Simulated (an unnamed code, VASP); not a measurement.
# NiSe (Sederholmite) in two plane-wave programs

One calculation is typed for both programs; each brings its own data sets and cutoff. How far apart do they land?

Method: plane waves, with VASP 6.6.1 beside it; relaxation of cell and atoms at PBEsol, DFT+U and relaxation of cell and atoms at PBE with D3(BJ), in the unnamed code.

## Step 1: Starting point

Symmetry: P6_3/mmc, No. 194, hexagonal system. The conventional cell has a = 3.698 Å, b = 3.698 Å, c = 5.409 Å, α = 90.00°, β = 90.00°, γ = 120.00°. Se has 6 Ni at 2.53 Å nearest. Ni has 6 Se at 2.53 Å and 2 Ni at 2.70 Å nearest. Farther neighbours and most contacts between anions are not listed.

Structure file:

```cif
data_structure
_symmetry_space_group_name_H-M 'P6_3/mmc'
_symmetry_Int_Tables_number 194
_cell_length_a 3.6976
_cell_length_b 3.6976
_cell_length_c 5.4092
_cell_angle_alpha 90.000
_cell_angle_beta 90.000
_cell_angle_gamma 120.000
_cell_volume 64.05
loop_
_atom_site_label
_atom_site_type_symbol
_atom_site_symmetry_multiplicity
_atom_site_Wyckoff_symbol
_atom_site_fract_x
_atom_site_fract_y
_atom_site_fract_z
_atom_site_occupancy
Se1 Se 2 c 0.66667 0.33333 0.75000 1
Ni1 Ni 2 a 0.00000 0.00000 0.50000 1
```

## Step 2: unnamed code: relaxation of cell and atoms, PBEsol, DFT+U

The unnamed code runs on its default PAW (the set named soft_2) files.

The relaxed volume is the usual yardstick between codes: its relative difference is about their pressure difference at one cell divided by the bulk modulus.

Contents of input.yaml:

```yaml
crystal:
  lattice:
    - [3.6975528527, 0.0, 0.0]
    - [-1.8487764264, 3.2021747023, 0.0]
    - [0.0, 0.0, 5.4092351323]
  atoms:
    - { symbol: Se, position: [0.6666666667, 0.3333333333, 0.75] }
    - { symbol: Se, position: [0.3333333333, 0.6666666667, 0.25] }
    - { symbol: Ni, position: [0.0, 0.0, 0.5], spin: 1.0 }
    - { symbol: Ni, position: [0.0, 0.0, 0.0], spin: -1.0 }
hamiltonian:
  xc: pbesol
  pseudopotentials: { kind: paw }
  hubbard: { sites: [{ species: Ni, l: d, u_eff: 6.2 }] }
magnetization:
  spin_polarized: true
kpoints:
  mp_grid: { grid: [12, 12, 6] }
scf:
  occupations: { method: gaussian, width: 0.05 }
relax:
  f_tol: 0.01
  max_steps: 60
  cell: { stress_tol: 0.05 }
output:
  forces: true
  stress: true
```

Command:

```console
dft run input.yaml --threads 4 --pin off --max-ram 9216MiB --backend cpu --events-out ev --progress --plain --runs-dir out
```

Numbers of over 12 decimals in the logs are rounded to 6 here.

The program printed:

```text
Se: projections on atomic orbitals take those of the free atom [Ar] 3d10 4s2 4p4, of charge +0.00 (hamiltonian.pseudopotentials.projection_atoms); the dataset's partial waves leave at most 2.3e-6 of an orbital's norm unspanned inside its sphere
Ni: projections on atomic orbitals take those of the free atom [Ne] 3s2 3p6 3d8 4s2, of charge +0.00 (hamiltonian.pseudopotentials.projection_atoms); the dataset's partial waves leave at most 1.6e-6 of an orbital's norm unspanned inside its sphere
Engine: dft, aarch64-unknown-linux-gnu
Pseudopotentials: kind: paw
Pseudopotential: Se, paw, valence charge 16, recommended cutoff 420 eV (normal), Se.paw
Pseudopotential: Ni, paw, valence charge 18, recommended cutoff 420 eV (normal), Ni.paw
Functional definition: PBEsol
  exchange = pbesol_x
  correlation = pbesol_c
Crystal: 4 atoms, lattice volume = 64.046 Å³
Basis set: ecut = 420 eV, 1255 PW (Γ), exchange–correlation on 50×50×80 points (8 copies of the dense FFT grid, shifted against one another)
Bands: 42, of which v1, the nominal top of the filled ones, is band 34 counted from 1 (33 counted from 0)
Symmetry: 12 space group operations
Space group: P-3m1 (ITA 164), of the structure as read, at distance tolerance 4.0e-5 Å
Magnetic group: BNS 194.269 (UNI 1499), of the structure as read, at distance tolerance 4.0e-5 Å
k-points: 100 of 864
Non-local potential: Se, projectors of the file, l = 0: 2, l = 1: 2, l = 2: 3, l = 3: 1
Non-local potential: Ni, projectors of the file, l = 0: 3, l = 1: 2, l = 2: 3, l = 3: 1
PAW form: soft (Blöchl's): semilocal exchange-correlation on the pseudo side does not see the compensation charge
PAW frozen core: Se, regenerated for the run's functional, and the local potential with it (the file was generated under x = pbe(κ = 0.804, μ = 0.219515), c = pbe(β = 0.066725))
PAW frozen core: Ni, regenerated for the run's functional, and the local potential with it (the file was generated under x = pbe(κ = 0.804, μ = 0.219515), c = pbe(β = 0.066725))
PAW one-centre angular grid: Se, 590 points (default); XC on 64 Gauss nodes
PAW one-centre angular grid: Ni, 590 points (default); XC on 64 Gauss nodes
Initial density: superposition of atomic densities (chi_scale 0.1, normalization cell)
Starting moments: Σ|m| = 2 μB on 2 of 4 sites
Starting magnetic order: altermagnet, g-wave, bulk spin-momentum locking; spin-degenerate planes through Γ normal to [0 0 1], [1 -1 0], [1 2 0], [2 1 0] of the run's lattice
Initial wavefunctions: pseudopotential atomic-orbital guess
Functional: x = pbesol(κ = 0.804, μ = 0.123457), c = pbesol(β = 0.046)
SCF iter   1: F=—  HF=-22456.480870 eV  |F-HF|=—  |Δ(HF+E_count)|=         —  Δρ=1.26e-1 (↑1.26e-1 ↓1.26e-1)  dr2=2.69e1  dr2_m=2.17e0  M=0.000 μB ∫|m|=0.556 μB  β_m=0.30  ethr=3.10e-3  ⟨swp⟩=5.1  Hψ=27958  notcnv=0  defer=34
preconditioner: auto → Kerker (q_TF=auto, 2.756 Å⁻¹)  [metal: Δε(μ)=0.017 eV  Ē_g=10.850 eV  σ=0.050 eV  W_gap=0.19  n_scr=22 (ndim 8)  ℏωp=26.2 eV  f_vac=0.000  D(μ)=1.86/eV (n_scr^D=20)]
spin=Collinear: Kerker preconditioning applied to the charge; magnetization (m = ρ↑ − ρ↓) channel mixes plain (no charge-response kernel on spin).
SCF iter   2: F=—  HF=-22454.109647 eV  |F-HF|=—  |Δ(HF+E_count)|=    2.37e0  Δρ=2.94e-2 (↑2.94e-2 ↓2.94e-2)  dr2=1.34e0  dr2_m=2.77e-1  M=-0.000 μB ∫|m|=1.080 μB  β_m=0.30  ethr=3.10e-3  ⟨swp⟩=3.4  Hψ=18888  notcnv=0  defer=602
SCF iter   3: F=—  HF=-22454.021561 eV  |F-HF|=—  |Δ(HF+E_count)|=   8.81e-2  Δρ=2.40e-2 (↑2.40e-2 ↓2.40e-2)  dr2=1.27e0  dr2_m=1.61e-1  M=-0.000 μB ∫|m|=1.058 μB  β_m=0.30  ethr=1.97e-3  ⟨swp⟩=2.4  Hψ=11985  notcnv=0  defer=592
SCF iter   4: F=—  HF=-22453.898707 eV  |F-HF|=—  |Δ(HF+E_count)|=   1.23e-1  Δρ=2.88e-2 (↑2.86e-2 ↓2.88e-2)  dr2=1.24e0  dr2_m=1.16e-1  M=0.001 μB ∫|m|=1.559 μB  β_m=1.00  ethr=1.86e-3  ⟨swp⟩=2.6  Hψ=11909  notcnv=0  defer=592
SCF iter   5: F=—  HF=-22454.022934 eV  |F-HF|=—  |Δ(HF+E_count)|=   1.24e-1  Δρ=1.25e-2 (↑1.25e-2 ↓1.23e-2)  dr2=2.41e-1  dr2_m=1.60e-2  M=-0.000 μB ∫|m|=1.697 μB  β_m=1.00  ethr=1.83e-3  ⟨swp⟩=2.0  Hψ=10974  notcnv=0  defer=574
SCF iter   6: F=—  HF=-22454.244030 eV  |F-HF|=—  |Δ(HF+E_count)|=   2.21e-1  Δρ=3.05e-2 (↑3.05e-2 ↓2.88e-2)  dr2=1.54e0  dr2_m=7.88e-2  M=0.008 μB ∫|m|=1.445 μB  β_m=0.30  ethr=3.54e-4  ⟨swp⟩=3.0  Hψ=13056  notcnv=0  defer=574
SCF iter   7: F=—  HF=-22454.202493 eV  |F-HF|=—  |Δ(HF+E_count)|=   4.15e-2  Δρ=1.22e-2 (↑1.22e-2 ↓1.08e-2)  dr2=5.76e-2  dr2_m=6.68e-2  M=-0.002 μB ∫|m|=1.863 μB  β_m=1.00  ethr=3.54e-4  ⟨swp⟩=3.0  Hψ=13912  notcnv=0  defer=574
SCF iter   8: F=—  HF=-22454.286399 eV  |F-HF|=—  |Δ(HF+E_count)|=   8.39e-2  Δρ=1.05e-2 (↑9.28e-3 ↓1.05e-2)  dr2=8.14e-2  dr2_m=4.05e-2  M=0.005 μB ∫|m|=2.052 μB  β_m=1.00  ethr=8.47e-5  ⟨swp⟩=2.0  Hψ=11013  notcnv=0  defer=574
SCF iter   9: F=—  HF=-22454.372855 eV  |F-HF|=—  |Δ(HF+E_count)|=   8.65e-2  Δρ=8.62e-3 (↑8.62e-3 ↓8.20e-3)  dr2=6.74e-2  dr2_m=2.65e-2  M=0.001 μB ∫|m|=2.202 μB  β_m=1.00  ethr=8.47e-5  ⟨swp⟩=2.0  Hψ=11399  notcnv=0  defer=571
[...]
spin=Collinear: Kerker preconditioning applied to the charge; magnetization (m = ρ↑ − ρ↓) channel mixes plain (no charge-response kernel on spin).
[...]
Mixer restart at iter 15: flushing history
spin-set hold released at iteration 15 (site moments' squared step at or under half its running peak, from the soft ceiling on): the magnetisation degrees of freedom join the quasi-Newton model from the next iteration; the mixer history was flushed
SCF iter  16: F=—  HF=-22454.945898 eV  |F-HF|=—  |Δ(HF+E_count)|=   3.92e-1  Δρ=1.25e-2 (↑1.25e-2 ↓1.25e-2)  dr2=5.83e-1  dr2_m=1.19e-3  M=0.000 μB ∫|m|=3.131 μB  β_m=0.36  ethr=5.48e-5  ⟨swp⟩=3.0  Hψ=18654  notcnv=0  defer=620
SCF iter  17: F=—  HF=-22454.858827 eV  |F-HF|=—  |Δ(HF+E_count)|=   8.71e-2  Δρ=7.49e-3 (↑7.48e-3 ↓7.49e-3)  dr2=2.26e-1  dr2_m=1.37e-3  M=0.000 μB ∫|m|=3.110 μB  β_m=0.49  ethr=5.48e-5  ⟨swp⟩=2.0  Hψ=17337  notcnv=0  defer=636
SCF iter  18: F=—  HF=-22454.798783 eV  |F-HF|=—  |Δ(HF+E_count)|=   6.00e-2  Δρ=6.16e-3 (↑6.16e-3 ↓6.16e-3)  dr2=2.30e-2  dr2_m=9.52e-3  M=-0.000 μB ∫|m|=3.022 μB  β_m=0.75  ethr=5.48e-5  ⟨swp⟩=2.1  Hψ=15737  notcnv=0  defer=636
SCF iter  19: F=—  HF=-22454.820972 eV  |F-HF|=—  |Δ(HF+E_count)|=   2.22e-2  Δρ=3.97e-3 (↑3.97e-3 ↓3.92e-3)  dr2=1.32e-2  dr2_m=4.69e-3  M=0.000 μB ∫|m|=2.949 μB  β_m=0.84  ethr=3.39e-5  ⟨swp⟩=2.0  Hψ=13560  notcnv=0  defer=630
SCF iter  20: F=—  HF=-22454.820863 eV  |F-HF|=—  |Δ(HF+E_count)|=   1.10e-4  Δρ=3.18e-4 (↑3.18e-4 ↓2.71e-4)  dr2=2.13e-4  dr2_m=2.61e-6  M=-0.000 μB ∫|m|=2.939 μB  β_m=0.76  ethr=1.95e-5  ⟨swp⟩=2.0  Hψ=14070  notcnv=0  defer=630
SCF iter  21: F=—  HF=-22454.820413 eV  |F-HF|=—  |Δ(HF+E_count)|=   4.50e-4  Δρ=2.20e-4 (↑2.20e-4 ↓8.53e-5)  dr2=2.46e-5  dr2_m=8.47e-6  M=0.000 μB ∫|m|=2.939 μB  β_m=0.88  ethr=3.13e-7  ⟨swp⟩=2.0  Hψ=14137  notcnv=0  defer=630
SCF iter  22: F=—  HF=-22454.820440 eV  |F-HF|=—  |Δ(HF+E_count)|=   2.68e-5  Δρ=3.94e-4 (↑2.27e-4 ↓3.94e-4)  dr2=1.54e-4  dr2_m=9.85e-6  M=-0.000 μB ∫|m|=2.937 μB  β_m=0.60  ethr=3.62e-8  ⟨swp⟩=2.0  Hψ=14569  notcnv=0  defer=630  recentre
SCF iter  23: F=—  HF=-22454.820419 eV  |F-HF|=—  |Δ(HF+E_count)|=   2.07e-5  Δρ=6.42e-5 (↑6.42e-5 ↓4.47e-5)  dr2=3.68e-6  dr2_m=8.20e-7  M=0.000 μB ∫|m|=2.937 μB  β_m=0.80  ethr=3.62e-8  ⟨swp⟩=2.0  Hψ=14564  notcnv=0  defer=630
SCF iter  24: F=—  HF=-22454.820420 eV  |F-HF|=—  |Δ(HF+E_count)|=   1.23e-6  Δρ=1.56e-5 (↑1.48e-5 ↓1.56e-5)  dr2=2.03e-7  dr2_m=5.22e-8  M=0.000 μB ∫|m|=2.937 μB  β_m=0.90  ethr=5.42e-9  ⟨swp⟩=2.0  Hψ=11393  notcnv=0  defer=630
SCF iter  25: F=—  HF=-22454.820421 eV  |F-HF|=—  |Δ(HF+E_count)|=   3.53e-7  Δρ=1.13e-5 (↑1.11e-5 ↓1.13e-5)  dr2=1.51e-7  dr2_m=3.00e-8  M=0.000 μB ∫|m|=2.937 μB  β_m=0.95  ethr=1.47e-10  ⟨swp⟩=3.0  Hψ=20904  notcnv=0
SCF iter  26: F=-22454.820421 eV  HF=-22454.820421 eV  |F-HF|=2.03e-9  |Δ(HF+E_count)|=   3.18e-8  Δρ=2.81e-6 (↑2.37e-6 ↓2.81e-6)  dr2=2.09e-9  dr2_m=2.84e-9  M=-0.000 μB ∫|m|=2.937 μB  ethr=1.47e-10  ⟨swp⟩=2.0  Hψ=20258  notcnv=0
SCF 1 converged in 26 iterations: F = -22454.820421 eV  dr2 = 2.09e-9
a single-point calculation of the run's input, under the relaxation's own `scf.mixing.negative_modes` where the relaxation goes by `scf.lower_state_search: light` itself or types `scf.max_iter`, was made at the relaxed geometry, from the atoms, in 26 SCF iterations in all. It converged +0.0 meV from the relaxation's final energy, with moments (0.00, 0.00, 1.29, -1.29 Bohr magnetons, atom by atom), which does not count as lower, and the relaxation's result stands. No further magnetic order was relaxed to its end, and one can end lower (see `relax.adjacent_minimum`).
SCF converged after 9 iterations
Magnetization: 0.0000 μB (34.0000 up, 34.0000 down)
Absolute magnetization: 2.9404 μB (∫|ρ↑−ρ↓|, with the PAW one-centre terms)
Spin contamination: 1.6303 ħ² per cell (⟨S²⟩ above its minimum at these occupations)
Per-site moments (μB) at R_I (Å): [(-1.4623809090530816e-8, 1.046786), (-1.4623809610789755e-8, 1.046786), (1.286647, 1.046786), (-1.286647, 1.046786)]
Free energy (F): -22454.820421 eV
Harris-Foulkes:  -22454.820421 eV  (|F-HF|=0.00e0)
Internal energy: -22454.820421 eV  (E = F + TS)
E sigma→0 (E₀):  -22454.820421 eV
Fermi energy:    13.250550 eV
--- Per-component energies (eV) ---
  E_band       = -1433.439570
  E_kinetic    = 798.782343
  E_local      = -12345.669073  (includes V_loc(G=0)·N_el)
  E_nonlocal   = 104.728806
  E_hartree    = 5547.510737
  E_xc         = -372.871627
  E_vxc        = -411.256027  (∫ρ·V_xc dr)
  E_hubbard    = 3.376070  (on-site DFT+U / exact-exchange correction)
  E_vhub       = -46.686717  (the Hubbard potential's part of the band-sum identity)
  E_paw        = -6936.048931  (= ΣΔE_a)
  E_vpaw       = -628.359836  (= ΣTr[D̂ρ^β])
  E_aug_tail   = -0.000318  (compensation charges beyond the density's cutoff)
  E_ewald      = -9257.039908
  E_core_change = 2.411479  (= ΣΔE_core)
  E_smearing   = -0.000000  (= −TS)
  E_closure    = 0.000000  (closes the sum)
  Σ components = -22454.820421   (vs F -22454.820421, Δ=0.00e0)
--- Forces (eV/Å), atoms counted from 1 ---
  atom   1  Se    -0.00000000     0.00000000     0.00000382
  atom   2  Se     0.00000000    -0.00000000    -0.00000382
  atom   3  Ni     0.00000000     0.00000000     0.00000000
  atom   4  Ni     0.00000000    -0.00000000     0.00000000
  max |Σ_I F_I| component: 9.25e-18 eV/Å
--- Stress (GPa, compression-positive) ---
       -0.003244       0.000000       0.000000
       -0.000000      -0.003244      -0.000000
        0.000000      -0.000000      -0.006171
  P = ⅓ Tr σ = -0.0042 GPa (-0.042 kbar)
--- Relaxed structure (4 steps of the walk, 4 accepted, 1 SCFs on fresh bases) ---
  F+E_penalty+E_count = -22454.82042067 eV   max|allowed force component| = 3.819e-6 eV/Å   (the final SCF, on the basis selected at the relaxed cell)
  cell:  # Å, volume = 65.1382 Å³
    - [3.673161, 2.8677121113365423e-11, 0]
    - [-1.836581, 3.181051, 2.844337779818758e-18]
    - [0, 4.804763411504408e-18, 5.574751]
  atoms:
    - { symbol: Se, position: [0.666667, 0.333333, 0.750000] }
    - { symbol: Se, position: [0.333333, 0.666667, 0.250000] }
    - { symbol: Ni, position: [0, 0.0, 0.500000] }
    - { symbol: Ni, position: [0, 0, 0] }
```

It took 93 s on 4 threads of Arm Neoverse V1, shared host; peak memory 0.94 GiB.

[end of part 1 of 3]

[Lines on the potential files, build, host, timing and source positions are cut from VASP's logs without a mark.]

[Logs are printed without paths, hosts, clocks, repeated set-up lines and the standing remarks that a program may print on its own settings, such as how far it seeks lower states.]

[Hosts, paths, dates, database ids (printed as entryN), source tags and the programs' standing remarks are cut or masked in the printed files.]
